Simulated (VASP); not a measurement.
# Si (P6_3/mmc) in VASP: further runs, part 2 of 2

VASP 6.6.1. Earlier steps stand in the parts before.

### 5 Relaxation of cell and atoms, LDA, target pressure 25 GPa, at which the enthalpy is minimised

This run uses another cell than the first one, of 16.43 Å³/atom, 0.835 times its volume.

File INCAR:

```
SYSTEM = Si
PREC = Accurate ; ENCUT = 600
EDIFF = 1E-7 ; ISMEAR = 0
SIGMA = 0.1 ; LREAL = .FALSE.
LASPH = .TRUE. ; NELM = 100
ALGO = Normal ; ISIF = 3
LWAVE = .FALSE. ; LCHARG = .FALSE.
GGA = CA ; IBRION = 2
NSW = 70 ; EDIFFG = -0.008
PSTRESS = 250.0
```

File KPOINTS:

```
Automatic mesh
0
G
  12 12 8
  0 0 0
```

File POSCAR:

```
Si
1.0
    3.5761716178      0.0000000000      0.0000000000
   -1.7880858089      3.0970554693      0.0000000000
    0.0000000000      0.0000000000      5.9333833955
Si
4
Direct
    0.3333333333      0.6666666667      0.0635404270
    0.6666666667      0.3333333333      0.5635404270
    0.3333333333      0.6666666667      0.4364595730
    0.6666666667      0.3333333333      0.9364595730
```

Potentials or basis: VASP PAW LDA potentials, release 64 (Si).

Command:

```console
> cat potpaw_LDA.64/Si/POTCAR > POTCAR
> mpirun -np 1 vasp_std > vasp.out
```

OUTCAR:

```text
SYSTEM = Si
   PREC = Accurate
   ENCUT = 600
   EDIFF = 1E-7
   ISMEAR = 0
   LREAL = .FALSE.
   LASPH = .TRUE.
   NELM = 100
   ISIF = 3
   GGA = CA
   IBRION = 2
   NSW = 70
   EDIFFG = -0.008
   PSTRESS = 250.0

 ion  position               nearest neighbor table
   1  0.333  0.667  0.064-   4 2.20   4 2.20   4 2.20   3 2.21
   2  0.667  0.333  0.564-   3 2.20   3 2.20   3 2.20   4 2.21
   3  0.333  0.667  0.436-   2 2.20   2 2.20   2 2.20   1 2.21
   4  0.667  0.333  0.936-   1 2.20   1 2.20   1 2.20   2 2.21

  LATTYP: Found a hexagonal cell.
 ALAT       =     3.5761716178
 C/A-ratio  =     1.6591439197

  Lattice vectors:

 A1 = (   3.5761716178,   0.0000000000,   0.0000000000)
 A2 = (  -1.7880858089,   3.0970554693,   0.0000000000)
 A3 = (   0.0000000000,   0.0000000000,   5.9333833955)

Analysis of symmetry for initial positions (statically):
=====================================================================
 Subroutine PRICEL returns:
 Original cell was already a primitive cell.

 Routine SETGRP: Setting up the symmetry group for a
 hexagonal supercell.

 Subroutine GETGRP returns: Found 24 space group operations
 (whereof 12 operations were pure point group operations)
 out of a pool of 24 trial point group operations.

The static configuration has the point symmetry D_3d.
 The point group associated with its full space group is D_6h.

Analysis of symmetry for dynamics (positions and initial velocities):
=====================================================================
 Subroutine PRICEL returns:
 Original cell was already a primitive cell.

 Routine SETGRP: Setting up the symmetry group for a
 hexagonal supercell.

 Subroutine GETGRP returns: Found 24 space group operations
 (whereof 12 operations were pure point group operations)
 out of a pool of 24 trial point group operations.

The dynamic configuration has the point symmetry D_3d.
 The point group associated with its full space group is D_6h.

[... 136 lines left out ...]
  energy-cutoff  :      600.00
  volume of cell :       65.72
 maximum number of plane-waves:      2223
 NGX is ok and might be reduce to    30
   NGX = 15   NGY = 15   NGZ = 23

--------------------------------------- Ionic step        1  -------------------------------------------

 number of electron      15.9999999 magnetization

 Free energy of the ion-electron system (eV)
  ---------------------------------------------------
  ext. energy  EPLUGINS =         0.00000000
  ---------------------------------------------------
  free energy    TOTEN  =       -22.91058311 eV

  energy without entropy =      -22.90931856  energy(sigma->0) =      -22.90995083

------------------------ aborting loop because EDIFF is reached ----------------------------------------

  FORCE on cell =-STRESS in cart. coord.  units (eV):
  Direction    XX          YY          ZZ          XY          YZ          ZX
  --------------------------------------------------------------------------------------
  -------------------------------------------------------------------------------------
  Total       10.4020689     10.4020689     10.4645602      0.0000000     -0.0000000      0.0000000
  in kB      253.6066064    253.6066064    255.1301681      0.0000000     -0.0000000      0.0000000
  external PRESSURE =       4.1144603 kB  Pullay stress =     250.0000000 kB
[... 227 lines left out ...]
--------------------------------------- Ionic step        7  -------------------------------------------

 number of electron      15.9999999 magnetization

 Free energy of the ion-electron system (eV)
  ---------------------------------------------------
  ext. energy  EPLUGINS =         0.00000000
  ---------------------------------------------------
  free energy    TOTEN  =       -22.93115879 eV

  energy without entropy =      -22.92995182  energy(sigma->0) =      -22.93055531

 E-fermi :   8.2080     XC(G=0): -10.3600

 val. band max:        8.1764977102   @ k =   0.5000  -0.0000   0.0000
 cond. band min:       8.2389179825   @ k =   0.5000  -0.0000   0.1250
 fundamental gap:      0.0624202724
 Fermi energy:         8.2080303826

 k-point     1 :       0.0000    0.0000    0.0000
  band No.  band energies     occupation
      1      -5.4757      2.00000
      2      -2.6710      2.00000
      3      -0.1551      2.00000
      4       6.5416      2.00000
      5       6.5416      2.00000
      6       7.7237      2.00000
      7       8.3669      0.02463
      8       8.3669      0.02463
      9       9.8687      0.00000
     10      10.1356      0.00000
     11      10.1356      0.00000
     12      10.6116      0.00000
[... 331 lines left out ...]
 k-point    24 :       0.3333   -0.0000    0.1250
  band No.  band energies     occupation
      1      -3.9315      2.00000
      2      -1.4730      2.00000
      3       0.4558      2.00000
      4       2.4026      2.00000
      5       3.3418      2.00000
      6       5.0258      2.00000
      7       5.8623      2.00000
      8       6.8015      2.00000
      9       8.6342      0.00000
     10      10.3949      0.00000
     11      10.8463      0.00000
     12      11.5659      0.00000

 [... further k-points ...]
[... 5 lines left out ...]
  --------------------------------------------------------------------------------------
  -------------------------------------------------------------------------------------
  Total       10.2731478     10.2731478     10.2775374      0.0000000     -0.0000000      0.0000000
  in kB      249.9811864    249.9811864    250.0880013      0.0000000     -0.0000000      0.0000000
  external PRESSURE =       0.0167914 kB  Pullay stress =     250.0000000 kB
[... 23 lines left out ...]
  energy  without entropy=      -22.9299518209  energy(sigma->0) =      -22.93055531

  enthalpy is  TOTEN    =       -12.6572378375 eV   P V=       10.2739209531

 reached required accuracy - stopping structural energy minimisation
```

CONTCAR:

```text
Si
   1.00000000000000
     3.5738407552779545    0.0000000000000000    0.0000000000000000
    -1.7869203776389773    3.0950368831375821    0.0000000000000000
    -0.0000000000000000   -0.0000000000000000    5.9525872220883604
  Si
     4
Direct
     0.3333333332999970    0.6666666667000030    0.0642116305964227
     0.6666666667000030    0.3333333332999970    0.5642116305964227
     0.3333333332999970    0.6666666667000030    0.4357883694035772
     0.6666666667000030    0.3333333332999970    0.9357883694035773

  0.00000000E+00  0.00000000E+00  0.00000000E+00
  0.00000000E+00  0.00000000E+00  0.00000000E+00
  0.00000000E+00  0.00000000E+00  0.00000000E+00
  0.00000000E+00  0.00000000E+00  0.00000000E+00
```

Wall time 3 min (1 thread of Intel Xeon 6975P-C, shared host); peak memory 0.21 GiB.

Results:

```yaml
Free_energy: -22.9312 eV
Relaxed_volume: 16.46 Å³/atom
Relaxed_cell: a = 3.574 Å, b = 3.574 Å, c = 5.953 Å, α = 90.00°, β = 90.00°, γ = 120.00°
Space_group_after_relaxing_to_0.05_Å: P6_3/mmc (No. 194)
Energy_change_on_relaxing_the_enthalpy_is_what_falls: -5.1 meV/atom
Ionic_steps: 7
Pressure_after_relaxing: 25.0 GPa
Band_gap_on_the_k_mesh: none (metal or under the smearing width)
```

Step by step:
| step | energy change (eV) | largest force (eV/Å) | pressure (GPa) | volume (Å³) |
| --- | --- | --- | --- | --- |
| 1 | 0.0000 | 0.0674 | 25.41 | 65.72 |
| 2 | -0.0625 | 0.0447 | 24.23 | 66.12 |
| 3 | -0.0289 | 0.0164 | 24.87 | 65.90 |
| 4 | -0.0260 | 0.0144 | 24.91 | 65.88 |
| 5 | -0.0243 | 0.0132 | 24.93 | 65.87 |
| 6 | -0.0138 | 0.0234 | 25.12 | 65.80 |
| 7 | -0.0206 | 0.0001 | 25.00 | 65.84 |

Final structure:
```xyz
4
Lattice="3.5738 0.0000 0.0000 -1.7869 3.0950 0.0000 0.0000 0.0000 5.9526" Properties=species:S:1:pos:R:3 pbc="T T T"
Si    0.0000    2.0634    0.3822
Si    1.7869    1.0317    3.3585
Si    0.0000    2.0634    2.5941
Si    1.7869    1.0317    5.5704
```

Caveat: the cell is relaxed towards a set pressure, so the enthalpy falls and the energy may rise.

### 6 Relaxation of shape and atoms at fixed volume, LDA

This run uses another cell than the first one, of 18.50 Å³/atom, 0.940 times its volume.

File INCAR:

```
  ALGO = Normal
  EDIFF = 1E-7
  EDIFFG = -0.01
  ENCUT = 600
  GGA = CA
  IBRION = 2
  ISIF = 4
  ISMEAR = 0
  LASPH = T
  LCHARG = F
  LREAL = F
  LWAVE = F
  NELM = 80
  NSW = 50
  PREC = Accurate
  SIGMA = 0.02
```

File KPOINTS:

```
k-points
0
Gamma
  12 12 6
```

File POSCAR:

```
Si
1.0
    3.7226587844      0.0000000000      0.0000000000
   -1.8613293922      3.2239170769      0.0000000000
    0.0000000000      0.0000000000      6.1663746888
Si
4
Direct
    0.3333333333      0.6666666667      0.0632224509
    0.6666666667      0.3333333333      0.5632224509
    0.3333333333      0.6666666667      0.4367775491
    0.6666666667      0.3333333333      0.9367775491
```

Potentials or basis: VASP PAW LDA potentials, release 64 (Si).

Command:

```console
> cat potpaw_LDA.64/Si/POTCAR > POTCAR
> mpirun -np 1 vasp_std > vasp.out
```

It took 43 s on 1 thread of AMD EPYC 9R45 (Zen 5), shared host; peak memory 0.17 GiB.

It converged, with:

- Free energy: -23.7033 eV
- Energy gained by relaxing: 0.0 meV/atom
- Ionic steps: 3
- Pressure after relaxing: 6.9 GPa
- Band gap on the k mesh: 0.13 eV, indirect (least direct gap 1.17 eV)

Final structure:
```
CELL_PARAMETERS angstrom
3.72283 0.00000 0.00000
-1.86141 3.22406 0.00000
0.00000 0.00000 6.16581
ATOMIC_POSITIONS crystal
Si 0.33333 0.66667 0.06329
Si 0.66667 0.33333 0.56329
Si 0.33333 0.66667 0.43671
Si 0.66667 0.33333 0.93671
```

Levels at points of the mesh, in eV from the valence-band top:
```csv
k point,band 5,band 6,band 7,band 8,band 9,band 10,band 11,band 12
"(0.00, 0.00, 0.00)",-1.64,-0.44,0.00,0.00,1.17,1.90,1.90,2.33
"(0.50, 0.00, 0.00)",-5.10,-3.36,-3.32,-1.55,0.13,2.35,2.77,2.97
"(0.00, 0.00, 0.50)",-1.01,-1.01,-1.01,-1.01,1.95,1.95,2.91,2.91
"(0.50, 0.00, 0.50)",-2.66,-2.66,-2.63,-2.63,0.78,0.78,1.41,1.41
```

### 7 Summary

```tsv
task	cell	k mesh	cutoff (eV)	smearing	target pressure	gap on the mesh (eV)	pressure (GPa)
single point	P6_3/mmc, 19.68 Å³/atom	12 × 12 × 6	520	gaussian 0.03 eV	-	0.27	0.1
relaxation of cell and atoms	relaxed to -1 GPa	12 × 12 × 6	600	gaussian 0.01 eV	-1 GPa	0.29	-1.0
relaxation of cell and atoms	relaxed to 25 GPa	12 × 12 × 8	600	gaussian 0.1 eV	25 GPa	none	25.0
relaxation of shape and atoms at fixed volume	relaxed at fixed volume	12 × 12 × 6	600	gaussian 0.02 eV	-	0.13	6.9
```

Alike in all rows: level LDA; potentials or basis VASP PAW LDA potentials, release 64 (Si); no spin polarisation.

Caveats: the cell is relaxed towards a set pressure, so the enthalpy falls and the energy may rise (some runs).

Total energies depend on the potentials used, so only differences within one code and one set of settings carry meaning.
